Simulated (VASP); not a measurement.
# ZrPbO3 (P4/mmm) in VASP: notebook

ZrPbO3 is run at these levels: PBEsol; tasks: single point.

Everything below comes from runs of VASP 6.6.1. Logs are shortened: lines on timing, memory, paths and dates and some standing lists are left out, and cuts for length are marked.

## (1) The cell of the first run

The structure is tetragonal, space group P4/mmm (No. 123). Conventional cell: a = 4.041 Å, b = 4.041 Å, c = 4.209 Å, α = 90.00°, β = 90.00°, γ = 90.00°. Zr (site symmetry 4/mmm) has 6 O at 2.02 to 2.10 Å within 2.7 Å. Within 3.8 Å of Pb (site symmetry 4/mmm) lie 12 O at 2.86 to 2.92 Å and 8 Zr at 3.55 Å. O (site symmetry mmm) has 2 Zr at 2.02 Å within 2.7 Å. Within 3.0 Å of O (site symmetry 4/mmm) lie 2 Zr at 2.10 Å and 4 Pb at 2.86 Å and 8 O at 2.92 Å.

## (2) Single point, PBEsol (strain -0.040 along x and y, +0.000 along z)

INCAR reads:

```
SYSTEM = ZrPbO3
  PREC = Accurate
  ENCUT = 520
  EDIFF = 1E-6
  ISMEAR = 0
  SIGMA = 0.05
  LREAL = .FALSE.
  LASPH = .TRUE.
  NELM = 60
  ALGO = Normal
  ISIF = 2
  LWAVE = .FALSE.
  LCHARG = .FALSE.
  GGA = PS
  NBANDS = 30
```

KPOINTS reads:

```
regular mesh
0
G
  6 6 6
  0 0 0
```

POSCAR reads:

```
ZrPbO3
1.0
    4.0405756800      0.0000000000      0.0000000000
    0.0000000000      4.0405756800      0.0000000000
    0.0000000000      0.0000000000      4.2089330000
Zr Pb O
1 1 3
Direct
    0.0000000000      0.0000000000      0.0000000000
    0.5000000000      0.5000000000      0.5000000000
    0.5000000000      0.0000000000      0.0000000000
    0.0000000000      0.0000000000      0.5000000000
    0.0000000000      0.5000000000      0.0000000000
```

Potentials or basis: VASP PAW PBE potentials, release 64 (Zr_sv, Pb_d, O).

The run is started by

```bash
$ cat potpaw_PBE.64/Zr_sv/POTCAR potpaw_PBE.64/Pb_d/POTCAR potpaw_PBE.64/O/POTCAR > POTCAR
$ mpirun -np 1 vasp_std > vasp.out
```

OUTCAR:

```text
SYSTEM = ZrPbO3
   PREC = Accurate
   ENCUT = 520
   EDIFF = 1E-6
   ISMEAR = 0
   LREAL = .FALSE.
   LASPH = .TRUE.
   NELM = 60
   ISIF = 2
   GGA = PS

 ion  position               nearest neighbor table
   1  0.000  0.000  0.000-   3 2.02   5 2.02   5 2.02   3 2.02   4 2.10   4 2.10   2 3.55   2 3.55
                             2 3.55   2 3.55   2 3.55   2 3.55   2 3.55   2 3.55
   2  0.500  0.500  0.500-   4 2.86   4 2.86   4 2.86   4 2.86   5 2.92   3 2.92   3 2.92   3 2.92
                             5 2.92   5 2.92   5 2.92   3 2.92   1 3.55   1 3.55   1 3.55   1 3.55
   3  0.500  0.000  0.000-   1 2.02   1 2.02   2 2.92   2 2.92   2 2.92   2 2.92
   4  0.000  0.000  0.500-   1 2.10   1 2.10   2 2.86   2 2.86   2 2.86   2 2.86
   5  0.000  0.500  0.000-   1 2.02   1 2.02   2 2.92   2 2.92   2 2.92   2 2.92

  LATTYP: Found a simple tetragonal cell.
 ALAT       =     4.0405756800
 C/A-ratio  =     1.0416666667

  Lattice vectors:

 A1 = (   4.0405756800,   0.0000000000,   0.0000000000)
 A2 = (   0.0000000000,   4.0405756800,   0.0000000000)
 A3 = (   0.0000000000,   0.0000000000,   4.2089330000)

Analysis of symmetry for initial positions (statically):
=====================================================================
 Subroutine PRICEL returns:
 Original cell was already a primitive cell.

 Routine SETGRP: Setting up the symmetry group for a
 simple tetragonal supercell.

 Subroutine GETGRP returns: Found 16 space group operations
 (whereof 16 operations were pure point group operations)
 out of a pool of 16 trial point group operations.

The static configuration has the point symmetry D_4h.

Analysis of symmetry for dynamics (positions and initial velocities):
=====================================================================
 Subroutine PRICEL returns:
 Original cell was already a primitive cell.

 Routine SETGRP: Setting up the symmetry group for a
 simple tetragonal supercell.

 Subroutine GETGRP returns: Found 16 space group operations
 (whereof 16 operations were pure point group operations)
 out of a pool of 16 trial point group operations.

The dynamic configuration has the point symmetry D_4h.

 Subroutine INISYM returns: Found 16 space group operations
 (whereof 16 operations are pure point group operations),
 and found     1 'primitive' translations

----------------------------------------------------------------------------------------

                                     Primitive cell

  volume of cell :      68.7161

  direct lattice vectors                    reciprocal lattice vectors
     4.040575680  0.000000000  0.000000000     0.247489486  0.000000000  0.000000000
     0.000000000  4.040575680  0.000000000     0.000000000  0.247489486  0.000000000
     0.000000000  0.000000000  4.208933000     0.000000000  0.000000000  0.237589907

  length of vectors
     4.040575680  4.040575680  4.208933000     0.247489486  0.247489486  0.237589907

  position of ions in fractional coordinates (direct lattice)
     0.000000000  0.000000000  0.000000000
     0.500000000  0.500000000  0.500000000
     0.500000000  0.000000000  0.000000000
     0.000000000  0.000000000  0.500000000
     0.000000000  0.500000000  0.000000000

  ion indices of the primitive-cell ions
   primitive index   ion index
                 1           1
                 2           2
                 3           3
                 4           4
                 5           5

----------------------------------------------------------------------------------------

 KPOINTS: regular mesh

Automatic generation of k-mesh.
 Grid dimensions read from file:
 generate k-points for:    6    6    6

 Generating k-lattice:

  Cartesian coordinates                     Fractional coordinates (reciprocal lattice)
     0.041248248  0.000000000  0.000000000     0.166666667  0.000000000  0.000000000
     0.000000000  0.041248248  0.000000000     0.000000000  0.166666667  0.000000000
     0.000000000  0.000000000  0.039598318     0.000000000  0.000000000  0.166666667

  Length of vectors
     0.041248248  0.041248248  0.039598318

  Shift w.r.t. Gamma in fractional coordinates (k-lattice)
     0.000000000  0.000000000  0.000000000

 Subroutine IBZKPT returns following result:
 ===========================================

 Found     40 irreducible k-points:

 Following reciprocal coordinates:
            Coordinates               Weight
  0.000000  0.000000  0.000000      1.000000
  0.166667  0.000000  0.000000      4.000000
  0.333333  0.000000  0.000000      4.000000
  0.500000  0.000000  0.000000      2.000000
  0.166667  0.166667  0.000000      4.000000
  0.333333  0.166667  0.000000      8.000000
[... 16 lines left out ...]
  0.333333  0.000000  0.333333      8.000000
  0.500000  0.000000  0.333333      4.000000
 [... further k-points ...]
   k-points           NKPTS =     40   k-points in BZ     NKDIM =     40   number of bands    NBANDS=     30
   number of dos      NEDOS =    301   number of ions     NIONS =      5
   total plane-waves  NPLWV =  28800
   dimension x,y,z NGX =    30 NGY =   30 NGZ =   32
   dimension x,y,z NGXF=    60 NGYF=   60 NGZF=   64
   ions per type =               1   1   3
   NGX,Y,Z   is equivalent  to a cutoff of  12.34, 12.34, 12.64 a.u.
   NGXF,Y,Z  is equivalent  to a cutoff of  24.69, 24.69, 25.28 a.u.
 SYSTEM =  ZrPbO3
   PREC   = accura    normal or accurate (medium, high low for compatibility)
   ISTART =      0    job   : 0-new  1-cont  2-samecut
   ICHARG =      2    charge: 1-file 2-atom 10-const
   ISPIN  =      1    spin polarized calculation?
   LNONCOLLINEAR =      F non collinear calculations
   LSORBIT =      F    spin-orbit coupling
   LASPH  =      T    aspherical Exc in radial PAW
   ENCUT  =  520.0 eV  38.22 Ry    6.18 a.u.   7.51  7.51  7.83*2*pi/ulx,y,z
   NELM   =     60;   NELMIN=  2; NELMDL= -5     # of ELM steps
   EDIFF  = 0.1E-05   stopping-criterion for ELM
   LREAL  =      F    real-space projection
   EDIFFG = 0.1E-04   stopping-criterion for IOM
   NSW    =      0    number of steps for IOM
   IBRION =     -1    ionic relax: 0-MD 1-quasi-New 2-CG
   NFREE  =      0    steps in history (QN), initial steepest desc. (CG)
   ISIF   =      2    stress and relaxation
   ISYM   =      2    0-nonsym 1-usesym 2-fastsym
   POTIM  = 0.5000    time-step for ionic-motion
   TEBEG  =    0.0;   TEEND  =   0.0 temperature during run
   PSTRESS=    0.0 pullay stress
   NELECT =      44.0000    total number of electrons
   NUPDOWN=      -1.0000    fix difference up-down
   EMIN   =  10.00;   EMAX   =-10.00  energy-range for DOS
   EFERMI =   0.00;   METHOD = LEGACY
   ISMEAR =     0;   SIGMA  =   0.05  broadening in eV -4-tet -1-fermi 0-gaus
   EFERMI_NEDOS =   21; number of points for ismear=-14 and -15
   IALGO  =     38    algorithm
   IMIX   =      4    mixing-type and parameters
     AMIX     =   0.40;   BMIX     =  1.00
     AMIX_MAG =   1.60;   BMIX_MAG =  1.00
  volume/ion in A,a.u.               =      13.74        92.74
  Fermi-wavevector in a.u.,A,eV,Ry     =   1.411041  2.666480 27.089689  1.991036
  Thomas-Fermi vector in A             =   2.532933
   LORBIT       =      0    0 simple, 1 ext, 2 COOP (PROOUT), +10 PAW based schemes
   GGA     = PS    functional components
   LHFCALC =     F    Hartree Fock is set to
   AEXX    =    0.0000 exact exchange contribution
   IVDW    =     0    specifies the selected vdW correction
   LEPSILON=     F    determine dielectric tensor
   LRPA    =     F    only Hartree local field effects (RPA)
 non-spin polarized calculation
 Gauss-broadening in eV      SIGMA  =   0.05
  energy-cutoff  :      520.00
  volume of cell :       68.72
 maximum number of plane-waves:      1880
   NGX = 15   NGY = 15   NGZ = 15

 number of electron      43.9999990 magnetization

 Free energy of the ion-electron system (eV)
  ---------------------------------------------------
  ext. energy  EPLUGINS =         0.00000000
  ---------------------------------------------------
  free energy    TOTEN  =       -40.98366421 eV

  energy without entropy =      -40.98366421  energy(sigma->0) =      -40.98366421

 E-fermi :   6.1310     XC(G=0): -11.4519

 val. band max:        5.8594918872   @ k =   0.5000   0.0000   0.0000
 cond. band min:       8.0683057238   @ k =   0.5000   0.0000   0.0000
 fundamental gap:      2.2088138367
 Fermi energy:         6.1309584694

 k-point     1 :       0.0000    0.0000    0.0000
  band No.  band energies     occupation
      1     -40.8070      2.00000
      2     -19.1342      2.00000
      3     -19.1342      2.00000
      4     -19.0545      2.00000
      5     -11.1296      2.00000
      6     -10.7164      2.00000
[... 22 lines left out ...]
     29      13.4076      0.00000
     30      14.0587      0.00000

 k-point     2 :       0.1667    0.0000    0.0000
  band No.  band energies     occupation
      1     -40.8055      2.00000
      2     -19.2419      2.00000
      3     -19.1317      2.00000
      4     -19.0519      2.00000
      5     -10.9919      2.00000
      6     -10.6040      2.00000
[... 22 lines left out ...]
     29      13.5662      0.00000
     30      14.9542      0.00000

 k-point     3 :       0.3333    0.0000    0.0000
  band No.  band energies     occupation
      1     -40.8024      2.00000
      2     -19.4428      2.00000
      3     -19.1266      2.00000
      4     -19.0468      2.00000
      5     -10.8541      2.00000
      6     -10.4845      2.00000
[... 22 lines left out ...]
     29      13.6610      0.00000
     30      16.2536      0.00000

 k-point     4 :       0.5000    0.0000    0.0000
  band No.  band energies     occupation
      1     -40.8008      2.00000
      2     -19.5368      2.00000
      3     -19.1241      2.00000
      4     -19.0442      2.00000
      5     -10.8046      2.00000
      6     -10.4109      2.00000
[... 616 lines left out ...]
     29      14.7392      0.00000
     30      16.1918      0.00000

 k-point    23 :       0.3333    0.0000    0.3333
  band No.  band energies     occupation
      1     -40.7999      2.00000
      2     -19.4354      2.00000
      3     -19.2461      2.00000
      4     -19.1217      2.00000
      5     -10.8522      2.00000
      6      -9.9596      2.00000
[... 22 lines left out ...]
     29      15.0338      0.00000
     30      17.3136      0.00000

 k-point    24 :       0.5000    0.0000    0.3333
  band No.  band energies     occupation
      1     -40.7983      2.00000
      2     -19.5286      2.00000
      3     -19.2423      2.00000
      4     -19.1189      2.00000
      5     -10.8696      2.00000
      6      -9.8538      2.00000
[... 22 lines left out ...]
     29      15.0436      0.00000
     30      17.5180      0.00000

 [... further k-points ...]
[... 5 lines left out ...]
  --------------------------------------------------------------------------------------
  -------------------------------------------------------------------------------------
  Total        4.4137892      4.4137892     -0.1268470      0.0000000     -0.0000000      0.0000000
  in kB      102.9114416    102.9114416     -2.9575514      0.0000000     -0.0000000      0.0000000
  external PRESSURE =      67.6217773 kB  Pullay stress =       0.0000000 kB

 VOLUME and BASIS-vectors are now :
 -----------------------------------------------------------------------------
  energy-cutoff  :      520.00
  volume of cell :       68.72
      direct lattice vectors                 reciprocal lattice vectors
     4.040575680  0.000000000  0.000000000     0.247489486  0.000000000  0.000000000
     0.000000000  4.040575680  0.000000000     0.000000000  0.247489486  0.000000000
     0.000000000  0.000000000  4.208933000     0.000000000  0.000000000  0.237589907

 POSITION                                       TOTAL-FORCE (eV/Angst)
 -----------------------------------------------------------------------------------
      0.00000      0.00000      0.00000         0.000000      0.000000      0.000000
      2.02029      2.02029      2.10447         0.000000      0.000000      0.000000
      2.02029      0.00000      0.00000         0.000000      0.000000      0.000000
      0.00000      0.00000      2.10447         0.000000      0.000000      0.000000
      0.00000      2.02029      0.00000         0.000000      0.000000      0.000000
 -----------------------------------------------------------------------------------
    total drift:                                0.000000     -0.000000      0.000000

  FREE ENERGIE OF THE ION-ELECTRON SYSTEM (eV)
  ---------------------------------------------------
  free  energy   TOTEN  =       -40.9836642148 eV

  energy  without entropy=      -40.9836642148  energy(sigma->0) =      -40.98366421
```

Run time: 1.7 min. Hardware: 1 thread of Intel Xeon 8259CL, shared host; peak memory 0.23 GiB.

What came out:

```
Free energy            : -40.9837 eV
Pressure               : 6.8 GPa
Band gap on the k mesh : 2.21 eV
```

Levels at points of the mesh, in eV from the valence-band top:
| k point | band 18 | band 19 | band 20 | band 21 | band 22 | band 23 | band 24 | band 25 | band 26 | band 27 |
| --- | --- | --- | --- | --- | --- | --- | --- | --- | --- | --- |
| (0.00, 0.00, 0.00) | -1.20 | -1.20 | -0.58 | -0.38 | -0.38 | 3.62 | 3.62 | 3.72 | 6.40 | 6.71 |
| (0.50, 0.00, 0.00) | -1.57 | -1.49 | -0.64 | -0.44 | 0.00 | 2.21 | 3.68 | 5.04 | 5.26 | 6.87 |
| (0.50, 0.50, 0.00) | -2.49 | -2.49 | -1.96 | -0.99 | -0.06 | 4.06 | 4.61 | 4.61 | 6.20 | 6.20 |
| (0.00, 0.00, 0.50) | -1.66 | -1.49 | -0.43 | -0.43 | -0.19 | 2.45 | 3.75 | 5.07 | 5.07 | 6.77 |
| (0.50, 0.00, 0.50) | -2.39 | -2.11 | -1.56 | -0.68 | -0.16 | 4.29 | 4.43 | 4.49 | 5.71 | 6.23 |
| (0.50, 0.50, 0.50) | -4.04 | -3.64 | -0.23 | -0.23 | -0.08 | 5.75 | 5.75 | 5.78 | 7.35 | 7.35 |

Caveat: the cell differs from its parent crystal (strain -0.040 along x and y, +0.000 along z); the cell stands under pressure; the PAW data sets were made with another functional, which shifts forces and pressure a little; spin-orbit coupling is left out, which moves the levels of the heavy elements. A k mesh can miss the band edges.

## (3) Single point, PBEsol (strain +0.000 along x and y, -0.040 along z)

INCAR reads:

```
SYSTEM = ZrPbO3
PREC = Accurate
ENCUT = 520
EDIFF = 1E-6
ISMEAR = 0
SIGMA = 0.05
LREAL = .FALSE.
LASPH = .TRUE.
NELM = 100
ALGO = Normal
ISIF = 2
LWAVE = .FALSE.
LCHARG = .FALSE.
GGA = PS
NBANDS = 30
```

KPOINTS reads:

```
Automatic mesh
0
G
  6 6 6
  0 0 0
```

POSCAR, as its differences from that of step 2:

```diff
@@ -2,5 +2,5 @@
 1.0
-    4.0405756800      0.0000000000      0.0000000000
-    0.0000000000      4.0405756800      0.0000000000
-    0.0000000000      0.0000000000      4.2089330000
+    4.2089330000      0.0000000000      0.0000000000
+    0.0000000000      4.2089330000      0.0000000000
+    0.0000000000      0.0000000000      4.0405756800
 Zr Pb O
```

Potentials or basis: VASP PAW PBE potentials, release 64 (Zr_sv, Pb_d, O).

The run is started by

```bash
$ cat potpaw_PBE.64/Zr_sv/POTCAR potpaw_PBE.64/Pb_d/POTCAR potpaw_PBE.64/O/POTCAR > POTCAR
$ mpirun -np 1 vasp_std > vasp.out
```

It took 1.8 min on 1 thread of Intel Xeon 8259CL, shared host; peak memory 0.24 GiB.

The run converged. Its results:

```
Free energy            : -41.0347 eV
Pressure               : -0.6 GPa
Band gap on the k mesh : 2.08 eV
```

Stress tensor (GPa, compression positive):
```
-4.00  0.00  0.00
 0.00 -4.00  0.00
 0.00  0.00  6.07
```

Levels at points of the mesh, in eV from the valence-band top:
```csv
k point,band 18,band 19,band 20,band 21,band 22,band 23,band 24,band 25,band 26,band 27
"(0.00, 0.00, 0.00)",-1.13,-1.01,-0.51,-0.51,-0.33,3.54,3.65,3.65,6.27,6.27
"(0.50, 0.00, 0.00)",-1.45,-1.35,-0.55,-0.37,-0.15,2.33,3.68,4.89,5.07,6.52
"(0.50, 0.50, 0.00)",-1.98,-1.98,-1.40,-0.64,-0.12,4.20,4.20,4.47,5.69,5.69
"(0.00, 0.00, 0.50)",-1.64,-1.32,-0.55,-0.55,0.00,2.08,3.62,4.99,4.99,6.71
"(0.50, 0.00, 0.50)",-2.38,-2.08,-1.84,-0.92,-0.02,4.11,4.28,4.52,5.67,6.18
"(0.50, 0.50, 0.50)",-3.78,-3.56,-0.15,-0.08,-0.08,5.51,5.61,5.61,6.93,7.32
```

Caveat: the cell differs from its parent crystal (strain +0.000 along x and y, -0.040 along z); the PAW data sets were made with another functional, which shifts forces and pressure a little; spin-orbit coupling is left out, which moves the levels of the heavy elements.
